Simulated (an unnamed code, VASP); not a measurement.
# CsBr in two plane-wave programs

Aim: how closely do two programs agree when they are given the same cell, functional and k mesh?

Method: plane waves, with VASP 6.6.1 beside it; single point at PBEsol, in the unnamed code.

The database entry behind the starting cell differs from later determinations by our own check (0.1 to 0.3 % short, probably kX units), so it need not match the best structure at ambient conditions.

## (1) Starting point

Symmetry: Pm-3m, No. 221, cubic system. Conventional cell: a = 4.286 Å, b = 4.286 Å, c = 4.286 Å, α = 90.00°, β = 90.00°, γ = 90.00°. Cs has 8 Br at 3.71 Å nearest. Br has 8 Cs at 3.71 Å nearest. Farther neighbours and most contacts between anions are not listed.

Structure file:

```
Cs Br
1.0
     4.28600    0.00000    0.00000
     0.00000    4.28600    0.00000
     0.00000    0.00000    4.28600
Cs Br
1 1
Cartesian
  0.0000 0.0000 0.0000
  2.1430 2.1430 2.1430
```

## (2) VASP: single point, PBEsol

A single point gives forces, pressure and levels at one fixed geometry, so differences don't come from the geometry; what else differs is listed under the comparison.

Lines of VASP's logs that name or quote its potential files are left out.

The input, INCAR:

```
SYSTEM = CsBr
PREC = Accurate
ENCUT = 400
EDIFF = 1E-05
NELM = 100
ISMEAR = 0
SIGMA = 0.05
LREAL = .FALSE.
ALGO = Normal
GGA = PS
NBANDS = 14
LORBIT = 11
LWAVE = .FALSE.
LCHARG = .FALSE.
KPAR = 4
```

The input, POSCAR:

```
CsBr
1.0
    4.2860000000      0.0000000000      0.0000000000
    0.0000000000      4.2860000000      0.0000000000
    0.0000000000      0.0000000000      4.2860000000
Cs Br
1 1
Direct
    0.0000000000      0.0000000000      0.0000000000
    0.5000000000      0.5000000000      0.5000000000
```

The input, KPOINTS:

```
Automatic mesh
0
Gamma
6 6 6
0 0 0
```

The projector-augmented-wave data sets are Cs_sv and Br (PBE family, release 64).

Command:

```console
$ mpirun -np 4 vasp_std
```

Numbers of over 12 decimals in the logs are rounded to 6 here.

The log of the run:

```text
[banner, memory and clock lines left out]
running    4 mpi-ranks, on    1 nodes
 distrk:  each k-point on    1 cores,    4 groups
 distr:  one band on    1 cores,    1 groups

 POSCAR found type information on POSCAR CsBr
 POSCAR found :  2 types and       2 ions
|                                                                             |
|               ----> ADVICE to this user running VASP <----                  |
|                                                                             |
|     You enforced a specific xc type in the INCAR file but a different       |
|     [... a line on the potential file left out ...]
|     I HOPE YOU KNOW WHAT YOU ARE DOING!                                     |
|                                                                             |

 LDA part: xc-table for (Slater+PW92), standard interpolation
 POSCAR, INCAR and KPOINTS ok, starting setup
 FFT: planning ... GRIDC
 FFT: planning ... GRID_SOFT
 FFT: planning ... GRID
 WAVECAR not read
 entering main loop
       N       E                     dE             d eps       ncg     rms          rms(c)
DAV:   1     0.792893461956E+02    0.79289E+02   -0.56260E+03   560   0.788E+02
DAV:   2    -0.772672355925E+00   -0.80062E+02   -0.73479E+02   826   0.145E+02
DAV:   3    -0.654564967074E+01   -0.57730E+01   -0.57535E+01   746   0.437E+01
DAV:   4    -0.659053062873E+01   -0.44881E-01   -0.44877E-01   596   0.473E+00
DAV:   5    -0.659078995476E+01   -0.25933E-03   -0.25932E-03   734   0.359E-01    0.169E+00
DAV:   6    -0.637928577981E+01    0.21150E+00   -0.19996E-01   656   0.251E+00    0.928E-01
DAV:   7    -0.634354387060E+01    0.35742E-01   -0.10641E-01   680   0.177E+00    0.535E-01
DAV:   8    -0.634467293725E+01   -0.11291E-02   -0.11384E-02   632   0.644E-01    0.993E-02
DAV:   9    -0.634456713884E+01    0.10580E-03   -0.13866E-03   692   0.209E-01    0.561E-02
DAV:  10    -0.634459847316E+01   -0.31334E-04   -0.14653E-04   662   0.830E-02    0.137E-02
DAV:  11    -0.634460211488E+01   -0.36417E-05   -0.29796E-05   686   0.312E-02
   1 F= -.63446021E+01 E0= -.63446021E+01  d E =-.769513E-14
```

From OUTCAR (step 2):

```text
ion  position               nearest neighbor table
   1  0.000  0.000  0.000-
   2  0.500  0.500  0.500-

  LATTYP: Found a simple cubic cell.
 ALAT       =     4.2860000000

 Subroutine GETGRP returns: Found 48 space group operations
 (whereof 48 operations were pure point group operations)

The static configuration has the point symmetry O_h .

 Found     20 irreducible k-points:

   k-points           NKPTS =     20   k-points in BZ     NKDIM =     20   number of bands    NBANDS=     14

   dimension x,y,z NGX =    28 NGY =   28 NGZ =   28
   dimension x,y,z NGXF=    56 NGYF=   56 NGZF=   56

   ENCUT  =  400.0 eV  29.40 Ry    5.42 a.u.   6.99  6.99  6.99*2*pi/ulx,y,z

   NELECT =      16.0000    total number of electrons

 k-points in reciprocal lattice and weights: Automatic mesh
   0.00000000  0.00000000  0.00000000       0.005
   0.16666667  0.00000000  0.00000000       0.028
   0.33333333  0.00000000  0.00000000       0.028
   0.50000000  0.00000000  0.00000000       0.014
   0.16666667  0.16666667  0.00000000       0.056
   0.33333333  0.16666667  0.00000000       0.111
   0.50000000  0.16666667  0.00000000       0.056
   0.33333333  0.33333333  0.00000000       0.056
   0.50000000  0.33333333  0.00000000       0.056
[...]
0.50000000  0.50000000  0.33333333       0.028
   0.50000000  0.50000000  0.50000000       0.005

 average (electrostatic) potential at core
       1 -49.5302       2 -63.5536

 E-fermi :  -0.1619

 k-point     1 :       0.0000    0.0000    0.0000
  band No.  band energies     occupation
    ...
      4      -6.7369      2.00000
      5      -6.7369      2.00000
      6      -0.4131      2.00000
      7      -0.4131      2.00000
      8      -0.4131      2.00000
      9       3.9139      0.00000
     10       4.3886      0.00000
     11       4.3886      0.00000
     12       8.6944      0.00000
     13       8.6944      0.00000
    ...

 k-point     2 :       0.1667    0.0000    0.0000
  band No.  band energies     occupation
    ...
      4      -6.7099      2.00000
      5      -6.7099      2.00000
      6      -0.8417      2.00000
      7      -0.4660      2.00000
      8      -0.4660      2.00000
      9       4.5692      0.00000
     10       4.5820      0.00000
     11       5.0061      0.00000
     12       8.5356      0.00000
     13       8.5356      0.00000
    ...

 k-point     3 :       0.3333    0.0000    0.0000
  band No.  band energies     occupation
    ...
      4      -6.6547      2.00000
      5      -6.6547      2.00000
      6      -1.5050      2.00000
      7      -0.5755      2.00000
      8      -0.5755      2.00000
      9       5.0499      0.00000
     10       5.9452      0.00000
     11       6.3905      0.00000
     12       8.4054      0.00000
     13       8.4054      0.00000
    ...

  Total       -0.2000712     -0.2000712     -0.2000712      0.0000000     -0.0000000      0.0000000
  in kB       -4.0713526     -4.0713526     -4.0713526      0.0000000     -0.0000000      0.0000000
  external PRESSURE =      -4.0713526 kB  Pullay stress =       0.0000000 kB

  energy-cutoff  :      400.00
  volume of cell :       78.73
      direct lattice vectors                 reciprocal lattice vectors
     4.286000000  0.000000000  0.000000000     0.233317779  0.000000000  0.000000000
     0.000000000  4.286000000  0.000000000     0.000000000  0.233317779  0.000000000
     0.000000000  0.000000000  4.286000000     0.000000000  0.000000000  0.233317779

 POSITION                                       TOTAL-FORCE (eV/Angst)
 -----------------------------------------------------------------------------------
      0.00000      0.00000      0.00000         0.000000      0.000000      0.000000
      2.14300      2.14300      2.14300         0.000000      0.000000      0.000000
 -----------------------------------------------------------------------------------
    total drift:                                0.000000      0.000000      0.000000

  FREE ENERGIE OF THE ION-ELECTRON SYSTEM (eV)
  ---------------------------------------------------
  free  energy   TOTEN  =        -6.3446021149 eV

  energy  without entropy=       -6.3446021149  energy(sigma->0) =       -6.34460211

 total charge
# of ion       s       p       d       tot
------------------------------------------
    1        1.852   4.689   0.032   6.573
    2        1.594   3.260   0.002   4.857
--------------------------------------------------
tot          3.447   7.950   0.034  11.430

[... 3 further parts left out ...]
```

The run ends at a pressure of -0.41 GPa.

## (3) the unnamed code: single point, PBEsol

The unnamed code runs on its default PAW (the set named soft_2) files.

The same cell, functional, mesh and smearing now go to the unnamed code, which takes its cutoff from its data sets.

The input, input.yaml:

```yaml
crystal:
  lattice:
    - [4.286, 0.0, 0.0]
    - [0.0, 4.286, 0.0]
    - [0.0, 0.0, 4.286]
  atoms:
    - { symbol: Cs, position: [0.0, 0.0, 0.0] }
    - { symbol: Br, position: [0.5, 0.5, 0.5] }
hamiltonian:
  xc: pbesol
  pseudopotentials: { kind: paw }
kpoints:
  mp_grid: { grid: [6, 6, 6] }
scf:
  occupations: { method: gaussian, width: 0.05 }
  n_extra_bands: 4
output:
  forces: true
  stress: true
  eigenvalues: true
```

Command:

```console
$ dft run input.yaml --threads 2 --pin off --max-ram 4608MiB --backend cpu --events-out ev --progress --plain --runs-dir out
```

The log of the run:

```text
scf.n_extra_bands = 4 over 8 filled bands (N_el = 16.0): the run solves 12 bands
Engine: dft, x86_64-unknown-linux-gnu
Pseudopotentials: kind: paw
Pseudopotential: Cs, paw, valence charge 9, recommended cutoff 420 eV (normal), Cs.paw
Pseudopotential: Br, paw, valence charge 7, recommended cutoff 420 eV (normal), Br.paw
Functional definition: PBEsol
  exchange = pbesol_x
  correlation = pbesol_c
Crystal: 2 atoms, lattice volume = 78.733 Å³
Basis set: ecut = 420 eV, 1551 PW (Γ), exchange–correlation on 60×60×60 points (8 copies of the dense FFT grid, shifted against one another)
Bands: 12, of which v1, the nominal top of the filled ones, is band 8 counted from 1 (7 counted from 0)
Symmetry: 48 space group operations
Space group: Pm-3m (ITA 221), of the structure as read, at distance tolerance 4.3e-5 Å
k-points: 20 of 216
Non-local potential: Cs, projectors of the file, l = 0: 3, l = 1: 2, l = 2: 2, l = 3: 2
Non-local potential: Br, projectors of the file, l = 0: 2, l = 1: 2, l = 2: 2
PAW form: soft (Blöchl's): semilocal exchange-correlation on the pseudo side does not see the compensation charge
PAW frozen core: Cs, regenerated for the run's functional, and the local potential with it (the file was generated under x = pbe(κ = 0.804, μ = 0.219515), c = pbe(β = 0.066725))
PAW frozen core: Br, regenerated for the run's functional, and the local potential with it (the file was generated under x = pbe(κ = 0.804, μ = 0.219515), c = pbe(β = 0.066725))
PAW one-centre angular grid: Cs, 194 points (default); XC on 64 Gauss nodes
PAW one-centre angular grid: Br, 110 points (default); XC on 64 Gauss nodes
Initial density: superposition of atomic densities (neutral atoms: chi_scale 0, normalization atom), corrected by the library's trained network
Initial wavefunctions: pseudopotential atomic-orbital guess
Functional: x = pbesol(κ = 0.804, μ = 0.123457), c = pbesol(β = 0.046)
SCF iter   1: F=—  HF=-8325.827657 eV  |F-HF|=—  |Δ(HF+E_count)|=         —  Δρ=1.85e-3  dr2=4.67e-3  ethr=1.77e-3  ⟨swp⟩=8.0  Hψ=1685  notcnv=0
preconditioner: auto → Resta (q_TF=auto, 2.092 Å⁻¹)  ε∞=2.8  [insulator: Δε(μ)=4.307 eV  Ē_g=11.629 eV  σ=0.050 eV  W_gap=1.00  n_scr=18 (ndim 8)  ℏωp=15.7 eV  f_vac=0.000  D(μ)=0.00/eV (n_scr^D=0)  ε∞_Penn≈2.8]
SCF iter   2: F=—  HF=-8325.827345 eV  |F-HF|=—  |Δ(HF+E_count)|=   3.12e-4  Δρ=9.31e-4  dr2=9.25e-4  ethr=2.92e-5  ⟨swp⟩=2.5  Hψ=554  notcnv=0
SCF iter   3: F=—  HF=-8325.827597 eV  |F-HF|=—  |Δ(HF+E_count)|=   2.51e-4  Δρ=2.36e-4  dr2=4.47e-5  ethr=5.78e-6  ⟨swp⟩=2.0  Hψ=318  notcnv=0
SCF iter   4: F=—  HF=-8325.827648 eV  |F-HF|=—  |Δ(HF+E_count)|=   5.10e-5  Δρ=2.74e-5  dr2=3.15e-7  ethr=2.79e-7  ⟨swp⟩=2.0  Hψ=377  notcnv=0
iter 5 did not close the SCF: its close was put off for the readings that it lacked (scf_convergence_deferred on its scf_iter line)
SCF iter   5: F=-8325.827648 eV  HF=-8325.827648 eV  |F-HF|=3.85e-8  |Δ(HF+E_count)|=   7.30e-7  Δρ=5.13e-6  dr2=2.03e-8  ethr=1.97e-9  ⟨swp⟩=2.0  Hψ=399  notcnv=0
SCF iter   6: F=-8325.827648 eV  HF=-8325.827648 eV  |F-HF|=7.02e-10  |Δ(HF+E_count)|=   4.34e-8  Δρ=9.62e-7  dr2=4.77e-10  ethr=1.27e-10  ⟨swp⟩=4.0  Hψ=1279  notcnv=0
SCF 1 converged in 6 iterations: F = -8325.827648 eV  dr2 = 4.77e-10
  greatest PAW one-centre occupation: 0.926 electrons in one spin orbital (limit 2), on the Cs atom at site 0 (counted from 0), in its partial waves of l = 0
SCF converged after 6 iterations
Free energy (F): -8325.827648 eV
Harris-Foulkes:  -8325.827648 eV  (|F-HF|=7.02e-10)
Internal energy: -8325.827648 eV  (E = F + TS)
E sigma→0 (E₀):  -8325.827648 eV
Fermi energy:    5.149040 eV
--- Per-component energies (eV) ---
  E_band       = -58.670843
  E_kinetic    = 276.589567
  E_local      = -414.510292  (includes V_loc(G=0)·N_el)
  E_nonlocal   = 101.627563
  E_hartree    = 121.190736
  E_xc         = -435.312285
  E_vxc        = -231.415955  (∫ρ·V_xc dr)
  E_paw        = -7186.301851  (= ΣΔE_a)
  E_vpaw       = -33.343244  (= ΣTr[D̂ρ^β])
  E_aug_tail   = -0.000001  (compensation charges beyond the density's cutoff)
  E_ewald      = -789.347517
  E_core_change = 0.236430  (= ΣΔE_core)
  E_smearing   = -0.000000  (= −TS)
  E_closure    = 0.000000  (closes the sum)
  Σ components = -8325.827648   (vs F -8325.827648, Δ=0.00e0)
--- Forces (eV/Å), atoms counted from 1 ---
  atom   1  Cs    -0.00000000    -0.00000000    -0.00000000
  atom   2  Br     0.00000000     0.00000000     0.00000000
  max |Σ_I F_I| component: 5.92e-31 eV/Å
--- Stress (GPa, compression-positive) ---
       -0.449203      -0.000000       0.000000
        0.000000      -0.449203       0.000000
        0.000000       0.000000      -0.449203
  P = ⅓ Tr σ = -0.4492 GPa (-4.492 kbar)
--- Band table (eV; the first three rows and the last of 20) ---
  k-point 0: bands = [... 4 lower, -3.3312, 2.9808, 2.9808, 2.9808, 7.3166, 7.7964, 7.7964, 12.1015]
  k-point 1: bands = [... 4 lower, -3.3042, 2.5546, 2.9293, 2.9293, 7.9744, 7.9842, 8.4058, 11.9219]
  k-point 2: bands = [... 4 lower, -3.2488, 1.8942, 2.8224, 2.8224, 8.4514, 9.3459, 9.7838, 11.7556]
  k-point 19: bands = [... 4 lower, -3.7452, 1.7762, 1.7762, 1.7762, 11.2544, 11.2544, 11.2544, 12.0000]
```

It took 0.75 s on 2 threads of AMD EPYC 7B13 (Zen 3), shared host; peak memory 0.38 GiB; 1.3 s of CPU time.

The run ends at a pressure of -0.45 GPa.

## (4) Differences

Known differences besides the PAW data sets themselves: the cutoff is 420 eV in the unnamed code and 400 eV in VASP; the unnamed code makes its cores anew for this functional, VASP keeps those of its PBE data sets; VASP leaves aspherical gradient terms in its spheres out (LASPH is not set), the unnamed code keeps them. Total energies have different zeros and are not compared.

Compared:

```
              quantity  unnamed  VASP  difference
        pressure (GPa)   -0.45  -0.41       -0.04
gap on the k mesh (eV)   4.336  4.327      +0.009
```

## (5) Outcome

| Item | Value |
| --- | --- |
| difference in gap on the k mesh (single point, PBEsol) | 0.0088 eV |

What this shows: The difference in gap on the k mesh is 0.0088 eV (single point, PBEsol), within the 0.08 eV picked in this series as the mark of a large difference. How closely two codes agree says nothing of how well the functional describes the real material.

[Lines on the potential files, build, host, timing and source positions are cut from VASP's logs without a mark.]

[Logs are printed without paths, hosts, clocks, repeated set-up lines and the standing remarks that a program may print on its own settings, such as how far it seeks lower states.]

[Hosts, paths, dates, database ids (printed as entryN), source tags and the programs' standing remarks are cut or masked in the printed files.]
